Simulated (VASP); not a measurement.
# Cd3Pd (Pm-3m) in VASP: notebook

Cd3Pd is run at these levels: LDA, PBEsol; tasks: relaxation of cell and atoms, single point.

All numbers are computed with VASP 6.6.1; they aren't measurements. Logs are shortened: lines on timing, memory, paths and dates and some standing lists are left out, and cuts for length are marked.

## (1) The cell of the first run

Symmetry: Pm-3m, No. 221, cubic system. The conventional cell has a = 4.208 Å, b = 4.208 Å, c = 4.208 Å, α = 90.00°, β = 90.00°, γ = 90.00°. Cd (site symmetry 4/mmm) has 8 Cd at 2.98 Å and 4 Pd at 2.98 Å within 3.9 Å. Pd (site symmetry m-3m) has 12 Cd at 2.98 Å within 3.9 Å.

## (2) Relaxation of cell and atoms, LDA

File INCAR:

```
SYSTEM = Cd3Pd
ALGO = Normal ; EDIFF = 1E-7
EDIFFG = -0.005 ; ENCUT = 500
GGA_COMPAT = .False. ; IBRION = 2
ISIF = 3 ; ISMEAR = 1
LASPH = .True. ; LCHARG = .False.
LREAL = .False. ; LWAVE = .False.
NELM = 120 ; NELMIN = 4
NSW = 50 ; PREC = Accurate
SIGMA = 0.1
```

File KPOINTS:

```
k-points
0
Gamma
  6 6 6
  0 0 0
```

File POSCAR:

```
Cd3Pd
1.0
    4.2084800000      0.0000000000      0.0000000000
    0.0000000000      4.2084800000      0.0000000000
    0.0000000000      0.0000000000      4.2084800000
Cd Pd
3 1
Direct
    0.0000000000      0.5000000000      0.5000000000
    0.5000000000      0.0000000000      0.5000000000
    0.5000000000      0.5000000000      0.0000000000
    0.0000000000      0.0000000000      0.0000000000
```

Potentials or basis: VASP PAW LDA potentials, release 64 (Cd, Pd).

Started as:

```sh
$ cat potpaw_LDA.64/Cd/POTCAR potpaw_LDA.64/Pd/POTCAR > POTCAR
$ mpirun -np 1 vasp_std > vasp.out
```

OUTCAR:

```text
SYSTEM = Cd3Pd
   EDIFF = 1E-7
   EDIFFG = -0.005
   ENCUT = 500
   IBRION = 2
   ISIF = 3
   ISMEAR = 1
   LASPH = .True.
   LREAL = .False.
   NELM = 120
   NELMIN = 4
   NSW = 50
   PREC = Accurate

 ion  position               nearest neighbor table
   1  0.000  0.500  0.500-   2 2.98   3 2.98   4 2.98   3 2.98   4 2.98   2 2.98   4 2.98   4 2.98
                             2 2.98   3 2.98   3 2.98   2 2.98
   2  0.500  0.000  0.500-   1 2.98   3 2.98   4 2.98   3 2.98   4 2.98   1 2.98   3 2.98   3 2.98
                             1 2.98   4 2.98   4 2.98   1 2.98
   3  0.500  0.500  0.000-   1 2.98   2 2.98   4 2.98   1 2.98   2 2.98   2 2.98   4 2.98   2 2.98
                             1 2.98   4 2.98   1 2.98   4 2.98
   4  0.000  0.000  0.000-   1 2.98   2 2.98   3 2.98   1 2.98   2 2.98   1 2.98   3 2.98   1 2.98
                             2 2.98   3 2.98   2 2.98   3 2.98

  LATTYP: Found a simple cubic cell.
 ALAT       =     4.2084800000

  Lattice vectors:

 A1 = (   4.2084800000,   0.0000000000,   0.0000000000)
 A2 = (   0.0000000000,   4.2084800000,   0.0000000000)
 A3 = (   0.0000000000,   0.0000000000,   4.2084800000)

Analysis of symmetry for initial positions (statically):
=====================================================================
 Subroutine PRICEL returns:
 Original cell was already a primitive cell.

 Routine SETGRP: Setting up the symmetry group for a
 simple cubic supercell.

 Subroutine GETGRP returns: Found 48 space group operations
 (whereof 48 operations were pure point group operations)
 out of a pool of 48 trial point group operations.

The static configuration has the point symmetry O_h .

Analysis of symmetry for dynamics (positions and initial velocities):
=====================================================================
 Subroutine PRICEL returns:
 Original cell was already a primitive cell.

 Routine SETGRP: Setting up the symmetry group for a
 simple cubic supercell.

 Subroutine GETGRP returns: Found 48 space group operations
 (whereof 48 operations were pure point group operations)
 out of a pool of 48 trial point group operations.

The dynamic configuration has the point symmetry O_h .

 Subroutine INISYM returns: Found 48 space group operations
 (whereof 48 operations are pure point group operations),
 and found     1 'primitive' translations

----------------------------------------------------------------------------------------

                                     Primitive cell

  volume of cell :      74.5377

  direct lattice vectors                    reciprocal lattice vectors
     4.208480000  0.000000000  0.000000000     0.237615481  0.000000000  0.000000000
     0.000000000  4.208480000  0.000000000     0.000000000  0.237615481  0.000000000
     0.000000000  0.000000000  4.208480000     0.000000000  0.000000000  0.237615481

  length of vectors
     4.208480000  4.208480000  4.208480000     0.237615481  0.237615481  0.237615481

  position of ions in fractional coordinates (direct lattice)
     0.000000000  0.500000000  0.500000000
     0.500000000  0.000000000  0.500000000
     0.500000000  0.500000000  0.000000000
     0.000000000  0.000000000  0.000000000

  ion indices of the primitive-cell ions
   primitive index   ion index
                 1           1
                 2           2
                 3           3
                 4           4

----------------------------------------------------------------------------------------

 KPOINTS: k-points

Automatic generation of k-mesh.
 Grid dimensions read from file:
 generate k-points for:    6    6    6

 Generating k-lattice:

  Cartesian coordinates                     Fractional coordinates (reciprocal lattice)
     0.039602580  0.000000000  0.000000000     0.166666667  0.000000000  0.000000000
     0.000000000  0.039602580  0.000000000     0.000000000  0.166666667  0.000000000
     0.000000000  0.000000000  0.039602580     0.000000000  0.000000000  0.166666667

  Length of vectors
     0.039602580  0.039602580  0.039602580

  Shift w.r.t. Gamma in fractional coordinates (k-lattice)
     0.000000000  0.000000000  0.000000000

 Subroutine IBZKPT returns following result:
 ===========================================

 Found     20 irreducible k-points:

 Following reciprocal coordinates:
            Coordinates               Weight
  0.000000  0.000000  0.000000      1.000000
  0.166667  0.000000  0.000000      6.000000
  0.333333  0.000000  0.000000      6.000000
  0.500000  0.000000  0.000000      3.000000
  0.166667  0.166667  0.000000     12.000000
  0.333333  0.166667  0.000000     24.000000
[... 12 lines left out ...]
  0.500000  0.500000  0.333333      6.000000
  0.500000  0.500000  0.500000      1.000000
   k-points           NKPTS =     20   k-points in BZ     NKDIM =     20   number of bands    NBANDS=     27
   number of dos      NEDOS =    301   number of ions     NIONS =      4
   total plane-waves  NPLWV =  32768
   dimension x,y,z NGX =    32 NGY =   32 NGZ =   32
   dimension x,y,z NGXF=    64 NGYF=   64 NGZF=   64
   ions per type =               3   1
   NGX,Y,Z   is equivalent  to a cutoff of  12.64, 12.64, 12.64 a.u.
   NGXF,Y,Z  is equivalent  to a cutoff of  25.28, 25.28, 25.28 a.u.
 SYSTEM =  Cd3Pd
   PREC   = accura    normal or accurate (medium, high low for compatibility)
   ISTART =      0    job   : 0-new  1-cont  2-samecut
   ICHARG =      2    charge: 1-file 2-atom 10-const
   ISPIN  =      1    spin polarized calculation?
   LNONCOLLINEAR =      F non collinear calculations
   LSORBIT =      F    spin-orbit coupling
   LASPH  =      T    aspherical Exc in radial PAW
   ENCUT  =  500.0 eV  36.75 Ry    6.06 a.u.   7.67  7.67  7.67*2*pi/ulx,y,z
   NELM   =    120;   NELMIN=  4; NELMDL= -5     # of ELM steps
   EDIFF  = 0.1E-06   stopping-criterion for ELM
   LREAL  =      F    real-space projection
   EDIFFG = -.5E-02   stopping-criterion for IOM
   NSW    =     50    number of steps for IOM
   IBRION =      2    ionic relax: 0-MD 1-quasi-New 2-CG
   NFREE  =      1    steps in history (QN), initial steepest desc. (CG)
   ISIF   =      3    stress and relaxation
   ISYM   =      2    0-nonsym 1-usesym 2-fastsym
   POTIM  = 0.5000    time-step for ionic-motion
   TEBEG  =    0.0;   TEEND  =   0.0 temperature during run
   PSTRESS=    0.0 pullay stress
   NELECT =      46.0000    total number of electrons
   NUPDOWN=      -1.0000    fix difference up-down
   EMIN   =  10.00;   EMAX   =-10.00  energy-range for DOS
   EFERMI =   0.00;   METHOD = LEGACY
   ISMEAR =     1;   SIGMA  =   0.10  broadening in eV -4-tet -1-fermi 0-gaus
   EFERMI_NEDOS =   21; number of points for ismear=-14 and -15
   IALGO  =     38    algorithm
   IMIX   =      4    mixing-type and parameters
     AMIX     =   0.40;   BMIX     =  1.00
     AMIX_MAG =   1.60;   BMIX_MAG =  1.00
  volume/ion in A,a.u.               =      18.63       125.75
  Fermi-wavevector in a.u.,A,eV,Ry     =   1.393805  2.633910 26.431953  1.942694
  Thomas-Fermi vector in A             =   2.517416
   LORBIT       =      0    0 simple, 1 ext, 2 COOP (PROOUT), +10 PAW based schemes
   GGA     = CA    functional components
   LHFCALC =     F    Hartree Fock is set to
   AEXX    =    0.0000 exact exchange contribution
   IVDW    =     0    specifies the selected vdW correction
   LEPSILON=     F    determine dielectric tensor
   LRPA    =     F    only Hartree local field effects (RPA)
 conjugate gradient relaxation of ions
 non-spin polarized calculation
 Methfessel and Paxton  Order N= 1 SIGMA  =   0.10
  energy-cutoff  :      500.00
  volume of cell :       74.54
 maximum number of plane-waves:      1924
 NGX is ok and might be reduce to    32
   NGX = 15   NGY = 15   NGZ = 15

--------------------------------------- Ionic step        1  -------------------------------------------

 number of electron      46.0000043 magnetization

 Free energy of the ion-electron system (eV)
  ---------------------------------------------------
  ext. energy  EPLUGINS =         0.00000000
  ---------------------------------------------------
  free energy    TOTEN  =       -11.95318973 eV

  energy without entropy =      -11.95091053  energy(sigma->0) =      -11.95242999

------------------------ aborting loop because EDIFF is reached ----------------------------------------

  FORCE on cell =-STRESS in cart. coord.  units (eV):
  Direction    XX          YY          ZZ          XY          YZ          ZX
  --------------------------------------------------------------------------------------
  -------------------------------------------------------------------------------------
  Total       -2.9635341     -2.9635341     -2.9635341      0.0000000      0.0000000     -0.0000000
  in kB      -63.7007733    -63.7007733    -63.7007733      0.0000000      0.0000000     -0.0000000
  external PRESSURE =     -63.7007733 kB  Pullay stress =       0.0000000 kB
[... 23 lines left out ...]
  energy  without entropy=      -11.9509105264  energy(sigma->0) =      -11.95242999

--------------------------------------- Ionic step        2  -------------------------------------------

 number of electron      45.9999966 magnetization

 E-fermi :   5.6496     XC(G=0): -12.7914

 val. band max:        5.2819008285   @ k =   0.5000   0.3333   0.1667
 cond. band min:       5.6795524364   @ k =   0.3333   0.1667   0.0000
 fundamental gap:      0.3976516079
 Fermi energy:         5.6496407553

 k-point     1 :       0.0000    0.0000    0.0000
  band No.  band energies     occupation
      1      -5.2693      2.00000
      2      -4.8729      2.00000
      3      -4.8729      2.00000
      4      -4.8729      2.00000
      5      -4.5017      2.00000
      6      -4.5017      2.00000
[... 624 lines left out ...]
  energy  without entropy=      -11.9930551163  energy(sigma->0) =      -11.99435044

--------------------------------------- Ionic step        3  -------------------------------------------

 number of electron      45.9999981 magnetization

 Free energy of the ion-electron system (eV)
  ---------------------------------------------------
  ext. energy  EPLUGINS =         0.00000000
  ---------------------------------------------------
  free energy    TOTEN  =       -12.05111662 eV

  energy without entropy =      -12.04887184  energy(sigma->0) =      -12.05036836

 E-fermi :   5.1345     XC(G=0): -12.5275

 val. band max:        4.7870356997   @ k =   0.5000   0.3333   0.1667
 cond. band min:       5.1655110794   @ k =   0.3333   0.1667   0.0000
 fundamental gap:      0.3784753797
 Fermi energy:         5.1344778003

 k-point     1 :       0.0000    0.0000    0.0000
  band No.  band energies     occupation
      1      -5.4577      2.00000
      2      -5.1111      2.00000
      3      -5.1111      2.00000
      4      -5.1111      2.00000
      5      -4.7487      2.00000
      6      -4.7487      2.00000
[... 620 lines left out ...]
  FREE ENERGIE OF THE ION-ELECTRON SYSTEM (eV)
  ---------------------------------------------------
  free  energy   TOTEN  =       -12.0511166222 eV

  energy  without entropy=      -12.0488718392  energy(sigma->0) =      -12.05036836

 reached required accuracy - stopping structural energy minimisation
```

Run time: 59 s. Hardware: 1 thread of Intel Xeon 8481C, shared host; peak memory 0.18 GiB.

What came out:

```
Free energy                           : -12.0511 eV
Relaxed volume                        : 17.49 Å³/atom
Relaxed cell                          : a = 4.120 Å, b = 4.120 Å, c = 4.120 Å, α = 90.00°, β = 90.00°, γ = 90.00°
Space group after relaxing (to 0.1 Å) : Pm-3m (No. 221)
Energy gained by relaxing             : 24.5 meV/atom
Ionic steps                           : 3
Pressure after relaxing               : 0.0 GPa
Band gap on the k mesh                : zero (bands 23 and 24 overlap by 5.48 eV)
```

Step by step:
```tsv
step	energy change (eV)	largest force (eV/Å)	pressure (GPa)	volume (Å³)
1	0.0000	0.0000	-6.37	74.54
2	-0.0418	0.0000	6.08	66.83
3	-0.0979	0.0000	-0.03	69.96
```

Final structure:
```cif
data_structure
_symmetry_space_group_name_H-M 'P 1'
_symmetry_Int_Tables_number 1
_cell_length_a 4.1204
_cell_length_b 4.1204
_cell_length_c 4.1204
_cell_angle_alpha 90.000
_cell_angle_beta 90.000
_cell_angle_gamma 90.000
_cell_volume 69.96
loop_
_atom_site_label
_atom_site_type_symbol
_atom_site_fract_x
_atom_site_fract_y
_atom_site_fract_z
_atom_site_occupancy
Cd1 Cd 0.00000 0.50000 0.50000 1
Cd2 Cd 0.50000 0.00000 0.50000 1
Cd3 Cd 0.50000 0.50000 0.00000 1
Pd1 Pd 0.00000 0.00000 0.00000 1
```

## (3) Single point, PBEsol

This run uses another cell than the first one, of 17.99 Å³/atom.

File INCAR:

```
  PREC = Accurate
  ENCUT = 500
  EDIFF = 1E-6
  ISMEAR = 1
  SIGMA = 0.1
  LREAL = F
  LASPH = T
  NELM = 120
  ALGO = Normal
  ISIF = 2
  LWAVE = F
  LCHARG = F
  GGA = PS
  NBANDS = 31
  GGA_COMPAT = F
```

File KPOINTS:

```
Automatic mesh
0
Gamma
  6 6 6
```

File POSCAR:

```
Cd3Pd
1.0
    4.1596865445      0.0000000000      0.0000000000
    0.0000000000      4.1596865445      0.0000000000
    0.0000000000      0.0000000000      4.1596865445
Cd Pd
3 1
Direct
    0.0000000000      0.5000000000      0.5000000000
    0.5000000000      0.0000000000      0.5000000000
    0.5000000000      0.5000000000      0.0000000000
    0.0000000000      0.0000000000      0.0000000000
```

Potentials or basis: VASP PAW PBE potentials, release 64 (Cd, Pd).

Started as:

```sh
$ cat potpaw_PBE.64/Cd/POTCAR potpaw_PBE.64/Pd/POTCAR > POTCAR
$ mpirun -np 1 vasp_std > vasp.out
```

Run time: 31 s. Hardware: 1 thread of Intel Xeon (Emerald Rapids), shared host; peak memory 0.18 GiB.

The run converged. Its results:

| Quantity | Value |
| --- | --- |
| Free energy | -10.5095 eV |
| Pressure | 0.7 GPa |
| Band gap on the k mesh | zero (bands 23 and 24 overlap by 5.33 eV) |

Levels at points of the mesh, in eV from the Fermi level:
```
           k point  band 19  band 20  band 21  band 22  band 23  band 24  band 25  band 26  band 27  band 28
(0.00, 0.00, 0.00)    -2.27    -2.27    -2.27    -0.38    -0.38    -0.38     3.75     3.75     4.24     8.05
(0.50, 0.00, 0.00)    -3.13    -3.04    -2.34    -2.31     3.41     3.46     3.46     3.68     3.68     5.14
(0.50, 0.50, 0.00)    -3.75    -2.95    -2.95    -2.42    -1.35    -1.20     5.53     6.18     6.48     6.48
(0.50, 0.50, 0.50)    -2.95    -2.22    -2.22    -1.91    -1.91    -1.91     0.99     0.99     0.99     1.90
```

Caveat: the PAW data sets were made with another functional, which shifts forces and pressure a little.

The gap in the log of VASP goes by the Fermi energy; the results here count the filled bands.